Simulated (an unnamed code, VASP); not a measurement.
NbRh in VASP and in the unnamed code

INCAR

```
ALGO = Fast
EDIFF = 1E-6
ENCUT = 520
GGA = PE
ISIF = 2
ISMEAR = 0
LASPH = True
LCHARG = False
LREAL = False
LWAVE = False
NBANDS = 21
NELM = 100
PREC = Accurate
SIGMA = 0.1
```

The input KPOINTS:

```
k-points
0
Gamma
  14 14 12
```

Contents of POSCAR:

```
NbRh
1.0
    2.8425684000      0.0000000000      0.0000000000
    0.0000000000      2.8425684000      0.0000000000
    0.0000000000      0.0000000000      4.1525718000
Nb Rh
1 1
Direct
    0.0000000000      0.0000000000      0.0000000000
    0.5000000000      0.5000000000      0.5000000000
```

Input for the unnamed code:

```yaml
crystal:
  lattice:
    - [2.8425684, 0.0, 0.0]
    - [0.0, 2.8425684, 0.0]
    - [0.0, 0.0, 4.1525718]
  atoms:
    - { symbol: Nb, position: [0.0, 0.0, 0.0] }
    - { symbol: Rh, position: [0.5, 0.5, 0.5] }
basis:
  ecutwfc: 420
kpoints:
  mp_grid: { grid: [14, 14, 12] }
hamiltonian:
  xc: pbe
scf:
  occupations: { method: gaussian, width: 0.1 }
output:
  forces: true
  stress: true
  eigenvalues: true
  populations: true
```

Alike in both runs: task single point; functional PBE; k mesh 14 × 14 × 12; occupations gaussian, width 0.1 eV; no spin polarisation.

|  | VASP | unnamed code |
| --- | --- | --- |
| version | VASP 6.6.1 | unnamed code |
| potentials or method | VASP PAW PBE potentials, release 64 (Nb_sv, Rh_pv) | scalar-relativistic, plane waves, PAW |
| plane-wave cutoff (eV) | 520 | 420 |
| valence electrons in the cell | 28 | 30 |

```tsv
	VASP	unnamed code	unnamed code less VASP
gap on the k mesh at the Fermi level (eV)	none	none	-
pressure (GPa)	-11.2	-10.9	+0.26
largest component of the traceless stress (GPa)	8.97	8.97	-0.004
```

A gap of «none» marks a metal or a gap that the smearing closes. The two sets of potentials don't hold the same shells in valence.

Cost of the runs:

|  | VASP | unnamed code |
| --- | --- | --- |
| wall time | not given | 10 s |
| run on | 1 core | 1 thread |
| processor | Intel Xeon Platinum 8259CL (Skylake/Cascade Lake) | not recorded |
| launch command | `mpirun -np 1 vasp_std > vasp.out` | `dft run input.yaml --threads 1 --pin off --max-ram 1331MiB --backend cpu --events-out ev --progress --plain --runs-dir out` |

Each time is that of a single run on a host shared with other jobs, which can slow it. A time includes anything else that the run computed. The unnamed code was a development build.
